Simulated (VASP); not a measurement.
# Li3Ga2 (R-3m) in VASP: a series of runs

Li3Ga2 is run at these levels: r2SCAN; tasks: single point.

Everything below comes from runs of VASP 6.6.1. Logs are shortened: lines on timing, memory, paths and dates and some standing lists are left out, and cuts for length are marked.

### Step 1. The cell of the first run

The structure is trigonal, space group R-3m (No. 166). The conventional cell has a = 4.320 Å, b = 4.320 Å, c = 13.803 Å, α = 90.00°, β = 90.00°, γ = 120.00°. Within 3.5 Å of Li (site symmetry 3m) lie 7 Ga at 2.64 to 3.07 Å and 7 Li at 2.66 to 3.16 Å. Li (site symmetry -3m) has 6 Li at 2.68 Å and 8 Ga at 2.75 to 3.10 Å within 3.5 Å. Within 3.5 Å of Ga (site symmetry 3m) lie 11 Li at 2.64 to 3.10 Å and 3 Ga at 2.65 Å.

### Step 2. Single point, r2SCAN

File POSCAR:

```
Li3Ga2
1.0
    2.1602218375      1.2472046577      4.6010260465
   -2.1602218375      1.2472046577      4.6010260465
    0.0000000000     -2.4944093204      4.6010260452
Li Ga
3 2
Direct
    0.4036885847      0.4036885847      0.4036885847
    0.5963114153      0.5963114153      0.5963114153
    0.0000000000      0.0000000000      0.0000000000
    0.8004217422      0.8004217422      0.8004217422
    0.1995782578      0.1995782578      0.1995782578
```

File INCAR.step1:

```
SYSTEM = Li3Ga2
  ALGO = Normal
  EDIFF = 1E-4
  ENCUT = 520
  GGA = PE
  ISMEAR = -1
  LASPH = .True.
  LCHARG = .False.
  LREAL = .False.
  LWAVE = .True.
  NBANDS = 26
  NELM = 100
  PREC = Accurate
  SIGMA = 0.1
```

File INCAR.step2:

```
SYSTEM = Li3Ga2
  ALGO = Normal
  EDIFF = 1E-6
  ENCUT = 520
  ISIF = 2
  ISMEAR = -1
  ISTART = 1
  LASPH = .True.
  LCHARG = .False.
  LMIXTAU = .True.
  LREAL = .False.
  LWAVE = .False.
  METAGGA = R2SCAN
  NBANDS = 26
  NELM = 100
  PREC = Accurate
  SIGMA = 0.1
```

File KPOINTS:

```
k-points
0
Gamma
  7 7 7
  0 0 0
```

Potentials or basis: VASP PAW PBE potentials, release 64 (Li_sv, Ga_d).

Launch:

```console
> cat potpaw_PBE.64/Li_sv/POTCAR potpaw_PBE.64/Ga_d/POTCAR > POTCAR
> cp INCAR.step1 INCAR
> mpirun -np 1 vasp_std > vasp.out
> cp INCAR.step2 INCAR
> mpirun -np 1 vasp_std > vasp.out
```

OUTCAR:

```text
SYSTEM = Li3Ga2
   EDIFF = 1E-6
   ENCUT = 520
   ISIF = 2
   ISMEAR = -1
   ISTART = 1
   LASPH = .True.
   LREAL = .False.
   METAGGA = R2SCAN
   NELM = 100
   PREC = Accurate

 ion  position               nearest neighbor table
   1  0.404  0.404  0.404-   4 2.64   4 2.64   4 2.64
   2  0.596  0.596  0.596-   5 2.64   5 2.64   5 2.64
   3  0.000  0.000  0.000-   4 2.75   5 2.75
   4  0.800  0.800  0.800-   1 2.64   1 2.64   1 2.64   5 2.65   5 2.65   5 2.65   3 2.75
   5  0.200  0.200  0.200-   2 2.64   2 2.64   2 2.64   4 2.65   4 2.65   4 2.65   3 2.75

  LATTYP: Found a trigonal (rhomboedric) cell.
 ALAT       =     5.2336907175
 COS(alpha) =     0.6592698296

  Lattice vectors:

 A1 = (   2.1602218375,   1.2472046577,   4.6010260465)
 A2 = (  -2.1602218375,   1.2472046577,   4.6010260465)
 A3 = (   0.0000000000,  -2.4944093204,   4.6010260452)

Analysis of symmetry for initial positions (statically):
=====================================================================
 Subroutine PRICEL returns:
 Original cell was already a primitive cell.

 Routine SETGRP: Setting up the symmetry group for a
 trigonal (rhombohedral) supercell.

 Subroutine GETGRP returns: Found 12 space group operations
 (whereof 12 operations were pure point group operations)
 out of a pool of 12 trial point group operations.

The static configuration has the point symmetry D_3d.

Analysis of symmetry for dynamics (positions and initial velocities):
=====================================================================
 Subroutine PRICEL returns:
 Original cell was already a primitive cell.

 Routine SETGRP: Setting up the symmetry group for a
 trigonal (rhombohedral) supercell.

 Subroutine GETGRP returns: Found 12 space group operations
 (whereof 12 operations were pure point group operations)
 out of a pool of 12 trial point group operations.

The dynamic configuration has the point symmetry D_3d.

 Subroutine INISYM returns: Found 12 space group operations
 (whereof 12 operations are pure point group operations),
 and found     1 'primitive' translations

----------------------------------------------------------------------------------------

                                     Primitive cell

  volume of cell :      74.3776

  direct lattice vectors                    reciprocal lattice vectors
     2.160221837  1.247204658  4.601026047     0.231457710  0.133632171  0.072447608
    -2.160221837  1.247204658  4.601026047    -0.231457710  0.133632171  0.072447608
     0.000000000 -2.494409320  4.601026045     0.000000000 -0.267264343  0.072447608

  length of vectors
     5.233690717  5.233690717  5.233690717     0.276909525  0.276909525  0.276909525

  position of ions in fractional coordinates (direct lattice)
     0.403688585  0.403688585  0.403688585
     0.596311415  0.596311415  0.596311415
     0.000000000  0.000000000  0.000000000
     0.800421742  0.800421742  0.800421742
     0.199578258  0.199578258  0.199578258

  ion indices of the primitive-cell ions
   primitive index   ion index
                 1           1
                 2           2
                 3           3
                 4           4
                 5           5

----------------------------------------------------------------------------------------

 KPOINTS: k-points

Automatic generation of k-mesh.
 Grid dimensions read from file:
 generate k-points for:    7    7    7

 Generating k-lattice:

  Cartesian coordinates                     Fractional coordinates (reciprocal lattice)
     0.033065387  0.019090310  0.010349658     0.142857143  0.000000000 -0.000000000
    -0.033065387  0.019090310  0.010349658     0.000000000  0.142857143 -0.000000000
     0.000000000 -0.038180620  0.010349658    -0.000000000 -0.000000000  0.142857143

  Length of vectors
     0.039558504  0.039558504  0.039558504

  Shift w.r.t. Gamma in fractional coordinates (k-lattice)
     0.000000000  0.000000000  0.000000000

 Subroutine IBZKPT returns following result:
 ===========================================

 Found     44 irreducible k-points:

 Following reciprocal coordinates:
            Coordinates               Weight
  0.000000  0.000000  0.000000      1.000000
  0.142857  0.000000  0.000000      6.000000
  0.285714  0.000000  0.000000      6.000000
  0.428571  0.000000  0.000000      6.000000
  0.142857  0.142857  0.000000      6.000000
  0.285714  0.142857  0.000000     12.000000
[... 16 lines left out ...]
  0.285714  0.285714  0.142857      6.000000
  0.428571  0.285714  0.142857     12.000000
 [... further k-points ...]
   k-points           NKPTS =     44   k-points in BZ     NKDIM =     44   number of bands    NBANDS=     26
   number of dos      NEDOS =    301   number of ions     NIONS =      5
   total plane-waves  NPLWV =  64000
   dimension x,y,z NGX =    40 NGY =   40 NGZ =   40
   dimension x,y,z NGXF=    80 NGYF=   80 NGZF=   80
   ions per type =               3   2
[... 67 lines left out ...]
  band No.  band energies     occupation
      1     -44.2903      2.00000
      2     -43.9706      2.00000
      3     -43.9522      2.00000
      4     -11.3718      2.00000
      5     -11.3718      2.00000
      6     -11.3074      2.00000
[... 18 lines left out ...]
     25       9.5627      0.00000
     26      10.6872      0.00000

 k-point     2 :       0.1429    0.0000    0.0000
  band No.  band energies     occupation
      1     -44.2900      2.00000
      2     -43.9706      2.00000
      3     -43.9526      2.00000
      4     -11.3792      2.00000
      5     -11.3765      2.00000
      6     -11.2970      2.00000
[... 18 lines left out ...]
     25      11.3136      0.00000
     26      11.4695      0.00000

 k-point     3 :       0.2857    0.0000    0.0000
  band No.  band energies     occupation
      1     -44.2891      2.00000
      2     -43.9705      2.00000
      3     -43.9535      2.00000
      4     -11.3848      2.00000
      5     -11.3739      2.00000
      6     -11.2891      2.00000
[... 18 lines left out ...]
     25      11.9684      0.00000
     26      14.1949      0.00000

 k-point     4 :       0.4286    0.0000    0.0000
  band No.  band energies     occupation
      1     -44.2884      2.00000
      2     -43.9703      2.00000
      3     -43.9542      2.00000
      4     -11.3841      2.00000
      5     -11.3550      2.00000
      6     -11.3003      2.00000
[... 18 lines left out ...]
     25      13.3162      0.00000
     26      15.3766      0.00000

 k-point     5 :       0.1429    0.1429    0.0000
  band No.  band energies     occupation
      1     -44.2900      2.00000
      2     -43.9704      2.00000
      3     -43.9529      2.00000
      4     -11.3791      2.00000
      5     -11.3762      2.00000
      6     -11.2968      2.00000
[... 18 lines left out ...]
     25      10.8285      0.00000
     26      11.3116      0.00000

 k-point     6 :       0.2857    0.1429    0.0000
  band No.  band energies     occupation
      1     -44.2893      2.00000
      2     -43.9700      2.00000
      3     -43.9537      2.00000
      4     -11.3912      2.00000
      5     -11.3691      2.00000
      6     -11.2825      2.00000
[... 427 lines left out ...]
 k-point    21 :      -0.2857    0.1429    0.1429
  band No.  band energies     occupation
      1     -44.2884      2.00000
      2     -43.9701      2.00000
      3     -43.9544      2.00000
      4     -11.3849      2.00000
      5     -11.3546      2.00000
      6     -11.3003      2.00000
[... 18 lines left out ...]
     25      13.0737      0.00000
     26      15.2246      0.00000

 k-point    22 :      -0.1429    0.1429    0.1429
  band No.  band energies     occupation
      1     -44.2891      2.00000
      2     -43.9705      2.00000
      3     -43.9535      2.00000
      4     -11.3855      2.00000
      5     -11.3735      2.00000
      6     -11.2893      2.00000
[... 18 lines left out ...]
     25      12.7597      0.00000
     26      12.9659      0.00000

 k-point    23 :       0.2857    0.2857    0.1429
  band No.  band energies     occupation
      1     -44.2899      2.00000
      2     -43.9689      2.00000
      3     -43.9544      2.00000
      4     -11.3781      2.00000
      5     -11.3749      2.00000
      6     -11.2958      2.00000
[... 18 lines left out ...]
     25      10.8307      0.00000
     26      11.4344      0.00000

 k-point    24 :       0.4286    0.2857    0.1429
  band No.  band energies     occupation
      1     -44.2893      2.00000
      2     -43.9685      2.00000
      3     -43.9553      2.00000
      4     -11.3903      2.00000
      5     -11.3680      2.00000
      6     -11.2813      2.00000
[... 18 lines left out ...]
     25      11.3647      0.00000
     26      12.9769      0.00000

 [... further k-points ...]

------------------------ aborting loop because EDIFF is reached ----------------------------------------

  FORCE on cell =-STRESS in cart. coord.  units (eV):
  Direction    XX          YY          ZZ          XY          YZ          ZX
  --------------------------------------------------------------------------------------
  -------------------------------------------------------------------------------------
  Total       -0.1441538     -0.1441538     -0.1798223      0.0000000      0.0000000      0.0000000
  in kB       -3.1052362     -3.1052362     -3.8735769      0.0000000      0.0000000      0.0000000
  external PRESSURE =      -3.3613498 kB  Pullay stress =       0.0000000 kB

 VOLUME and BASIS-vectors are now :
 -----------------------------------------------------------------------------
  energy-cutoff  :      520.00
  volume of cell :       74.38
      direct lattice vectors                 reciprocal lattice vectors
     2.160221837  1.247204658  4.601026047     0.231457710  0.133632171  0.072447608
    -2.160221837  1.247204658  4.601026047    -0.231457710  0.133632171  0.072447608
     0.000000000 -2.494409320  4.601026045     0.000000000 -0.267264343  0.072447608

 POSITION                                       TOTAL-FORCE (eV/Angst)
 -----------------------------------------------------------------------------------
      0.00000     -0.00000      5.57215         0.000000      0.000000     -0.005895
      0.00000     -0.00000      8.23093         0.000000     -0.000000      0.005895
      0.00000      0.00000      0.00000         0.000000      0.000000     -0.000000
      0.00000     -0.00000     11.04828         0.000000      0.000000     -0.020497
      0.00000     -0.00000      2.75479         0.000000     -0.000000      0.020497
 -----------------------------------------------------------------------------------
    total drift:                                0.000000     -0.000000     -0.000000

  FREE ENERGIE OF THE ION-ELECTRON SYSTEM (eV)
  ---------------------------------------------------
  free  energy   TOTEN  =       -31.8928626986 eV

  energy  without entropy=      -31.8593265025  energy(sigma->0) =      -31.87609460
```

It took 3.9 min on 1 thread of Intel Xeon 6975P-C (Granite Rapids), shared host; peak memory 0.29 GiB.

What came out:

- Free energy: -31.8929 eV
- Largest force: 0.020 eV/Å
- Band gap on the k mesh: zero (an odd number of electrons rules out a gap without spin polarisation)

Forces on the atoms (eV/Å):
```
Li   0.000  0.000 -0.006
Li   0.000  0.000  0.006
Li   0.000  0.000  0.000
Ga   0.000  0.000 -0.020
Ga   0.000  0.000  0.020
```

Caveat: the cutoff is under 1.25 times the usual one of these potentials, so pressure, stress and relaxed cells hold a basis-set (Pulay) error; the PAW data sets were made with another functional, which shifts forces and pressure a little.

### Step 3. Single point, r2SCAN

This run uses another cell than the first one, of 13.98 Å³/atom.

File POSCAR:

```
Li3Ga2
1.0
    2.1161233027      1.2217443584      4.5071012000
   -2.1161233027      1.2217443584      4.5071012000
    0.0000000000     -2.4434887169      4.5071012000
Li Ga
3 2
Direct
    0.4036885800      0.4036885800      0.4036885800
    0.5963114200      0.5963114200      0.5963114200
    0.0000000000      0.0000000000      0.0000000000
    0.8004217400      0.8004217400      0.8004217400
    0.1995782600      0.1995782600      0.1995782600
```

File INCAR.step1:

```
  PREC = Accurate
  ENCUT = 520
  ISMEAR = -1
  SIGMA = 0.1
  LREAL = False
  LASPH = True
  NELM = 100
  NBANDS = 26
  GGA = PE
  ALGO = Normal
  EDIFF = 1E-4
  LWAVE = True
  LCHARG = False
```

File INCAR.step2:

```
  PREC = Accurate
  ENCUT = 520
  EDIFF = 1E-7
  ISMEAR = -1
  SIGMA = 0.1
  LREAL = False
  LASPH = True
  NELM = 100
  ALGO = Normal
  ISIF = 2
  LWAVE = False
  LCHARG = False
  METAGGA = R2SCAN
  LMIXTAU = True
  NBANDS = 26
  ISTART = 1
```

File KPOINTS:

```
Automatic mesh
0
Gamma
  9 9 9
```

Potentials or basis: VASP PAW PBE potentials, release 64 (Li_sv, Ga_d).

Launch:

```console
> cat potpaw_PBE.64/Li_sv/POTCAR potpaw_PBE.64/Ga_d/POTCAR > POTCAR
> cp INCAR.step1 INCAR
> mpirun -np 1 vasp_std > vasp.out
> cp INCAR.step2 INCAR
> mpirun -np 1 vasp_std > vasp.out
```

Run time: 20 min. Hardware: 1 thread of Intel Xeon 6975P-C (Granite Rapids), shared host; peak memory 0.34 GiB.

The run converged. Its results:

| Property | Result |
| --- | --- |
| Free energy | -31.8647 eV |
| Largest force | 0.021 eV/Å |
| Band gap on the k mesh | zero (an odd number of electrons rules out a gap without spin polarisation) |

Forces in eV/Å, atoms in the order of the input:
```
Li   0.000  0.000 -0.003
Li   0.000  0.000  0.003
Li   0.000  0.000  0.000
Ga   0.000  0.000 -0.021
Ga   0.000  0.000  0.021
```

Levels at points of the mesh, in eV from the Fermi level:
| k point | band 14 | band 15 | band 16 | band 17 | band 18 | band 19 | band 20 | band 21 | band 22 | band 23 |
| --- | --- | --- | --- | --- | --- | --- | --- | --- | --- | --- |
| (0.00, 0.00, 0.00) | -9.91 | -2.38 | -0.91 | 0.62 | 0.62 | 1.92 | 2.78 | 2.78 | 5.05 | 5.05 |

Caveat: the cutoff is under 1.25 times the usual one of these potentials, so pressure, stress and relaxed cells hold a basis-set (Pulay) error; the PAW data sets were made with another functional, which shifts forces and pressure a little.

### Step 4. Single point, r2SCAN

This run uses another cell than the first one, of 14.28 Å³/atom.

File POSCAR:

```
Li3Ga2
1.0
    2.1310260684      1.2303484664      4.5388423988
   -2.1310260684      1.2303484664      4.5388423988
    0.0000000000     -2.4606969563      4.5388423924
Li Ga
3 2
Direct
    0.4039847189      0.4039847189      0.4039847189
    0.5960152811      0.5960152811      0.5960152811
    0.0000000000      0.0000000000      0.0000000000
    0.8005824500      0.8005824500      0.8005824500
    0.1994175500      0.1994175500      0.1994175500
```

File INCAR.step1:

```
  ALGO = Normal
  EDIFF = 1E-4
  ENCUT = 520
  GGA = PE
  ISMEAR = -1
  LASPH = T
  LCHARG = F
  LREAL = F
  LWAVE = T
  NBANDS = 26
  NELM = 100
  PREC = Accurate
  SIGMA = 0.1
```

File INCAR.step2:

```
  ALGO = Normal
  EDIFF = 1E-6
  ENCUT = 520
  ISIF = 2
  ISMEAR = -1
  ISTART = 1
  LASPH = T
  LCHARG = T
  LELF = T
  LMIXTAU = T
  LREAL = F
  LVHAR = T
  LWAVE = F
  METAGGA = R2SCAN
  NBANDS = 26
  NELM = 100
  PREC = Accurate
  SIGMA = 0.1
```

File KPOINTS:

```
k-points
0
Gamma
  9 9 9
```

Launch:

```console
> cat potpaw_PBE.64/Li_sv/POTCAR potpaw_PBE.64/Ga_d/POTCAR > POTCAR
> cp INCAR.step1 INCAR
> mpirun -np 1 vasp_std > vasp.out
> cp INCAR.step2 INCAR
> mpirun -np 1 vasp_std > vasp.out
```

Wall time 8.8 min (1 thread of Intel Xeon 6975P-C (Granite Rapids), shared host); peak memory 0.33 GiB.

The run converged. Its results:

- Free energy: -31.8863 eV
- Largest force: 0.023 eV/Å
- Band gap on the k mesh: zero (an odd number of electrons rules out a gap without spin polarisation)

Forces in eV/Å, atoms in the order of the input:
```
Li   0.000  0.000 -0.018
Li   0.000  0.000  0.018
Li   0.000  0.000  0.000
Ga   0.000  0.000 -0.023
Ga   0.000  0.000  0.023
```

Levels at points of the mesh, in eV from the Fermi level:
```tsv
k point	band 16	band 17	band 18	band 19	band 20	band 21
(0.00, 0.00, 0.00)	-0.90	0.60	0.60	1.79	2.73	2.73
```

Caveat: the cutoff is under 1.25 times the usual one of these potentials, so pressure, stress and relaxed cells hold a basis-set (Pulay) error; the PAW data sets were made with another functional, which shifts forces and pressure a little.

### Step 5. Single point, r2SCAN

This run uses another cell than the first one, of 14.58 Å³/atom.

File POSCAR:

```
Li3Ga2
1.0
    2.1457232664      1.2388339038      4.5701457505
   -2.1457232664      1.2388339038      4.5701457505
    0.0000000000     -2.4776678125      4.5701457491
Li Ga
3 2
Direct
    0.4039420500      0.4039420500      0.4039420500
    0.5960579500      0.5960579500      0.5960579500
    0.0000000000      0.0000000000      0.0000000000
    0.8007376834      0.8007376834      0.8007376834
    0.1992623166      0.1992623166      0.1992623166
```

File INCAR.step1:

```
SYSTEM = Li3Ga2
ALGO = Normal ; EDIFF = 1E-4
ENCUT = 520 ; GGA = PE
ISMEAR = -1 ; LASPH = .True.
LCHARG = .False. ; LREAL = .False.
LWAVE = .True. ; NBANDS = 26
NELM = 80 ; PREC = Accurate
SIGMA = 0.1
```

File INCAR.step2:

```
SYSTEM = Li3Ga2
ALGO = Normal ; EDIFF = 1E-6
ENCUT = 520 ; ISIF = 2
ISMEAR = -1 ; ISTART = 1
LASPH = .True. ; LCHARG = .False.
LMIXTAU = .True. ; LREAL = .False.
LWAVE = .False. ; METAGGA = R2SCAN
NBANDS = 26 ; NELM = 80
PREC = Accurate ; SIGMA = 0.1
```

File KPOINTS:

```
k-points
0
Gamma
  9 9 9
  0 0 0
```

Launch:

```console
> cat potpaw_PBE.64/Li_sv/POTCAR potpaw_PBE.64/Ga_d/POTCAR > POTCAR
> cp INCAR.step1 INCAR
> mpirun -np 1 vasp_std > vasp.out
> cp INCAR.step2 INCAR
> mpirun -np 1 vasp_std > vasp.out
```

It took 9.4 min on 1 thread of Intel Xeon 6975P-C (Granite Rapids), shared host; peak memory 0.34 GiB.

It converged, with:

- Free energy: -31.8983 eV
- Largest force: 0.021 eV/Å
- Band gap on the k mesh: zero (an odd number of electrons rules out a gap without spin polarisation)

Forces on the atoms (eV/Å):
```
Li   0.000  0.000 -0.021
Li   0.000  0.000  0.021
Li   0.000  0.000  0.000
Ga   0.000  0.000 -0.017
Ga   0.000  0.000  0.017
```

Levels at points of the mesh, in eV from the Fermi level:
```csv
k point,band 14,band 15,band 16,band 17,band 18,band 19,band 20,band 21
"(0.00, 0.00, 0.00)",-9.73,-2.37,-0.89,0.58,0.58,1.68,2.71,2.71
```

Caveat: the cutoff is under 1.25 times the usual one of these potentials, so pressure, stress and relaxed cells hold a basis-set (Pulay) error; the PAW data sets were made with another functional, which shifts forces and pressure a little.

### Step 6. Summary

| cell | k mesh | gap on the mesh (eV) | largest force (eV/Å) |
| --- | --- | --- | --- |
| a = 5.234 Å, angles 48.8°, 5 atoms | 7 × 7 × 7 | none | 0.02 |
| a = 5.127 Å, angles 48.8°, 5 atoms | 9 × 9 × 9 | none | 0.02 |
| a = 5.163 Å, angles 48.8°, 5 atoms | 9 × 9 × 9 | none | 0.02 |
| a = 5.199 Å, angles 48.8°, 5 atoms | 9 × 9 × 9 | none | 0.02 |

Alike in all rows: task single point; level r2SCAN; potentials or basis VASP PAW PBE potentials, release 64 (Li_sv, Ga_d); no spin polarisation; cutoff (eV) 520; smearing fermi-dirac 0.1 eV.

Caveats: the cutoff is under 1.25 times the usual one of these potentials, so pressure, stress and relaxed cells hold a basis-set (Pulay) error; the PAW data sets were made with another functional, which shifts forces and pressure a little.

Total energies depend on the potentials used, so only differences within one code and one set of settings carry meaning.
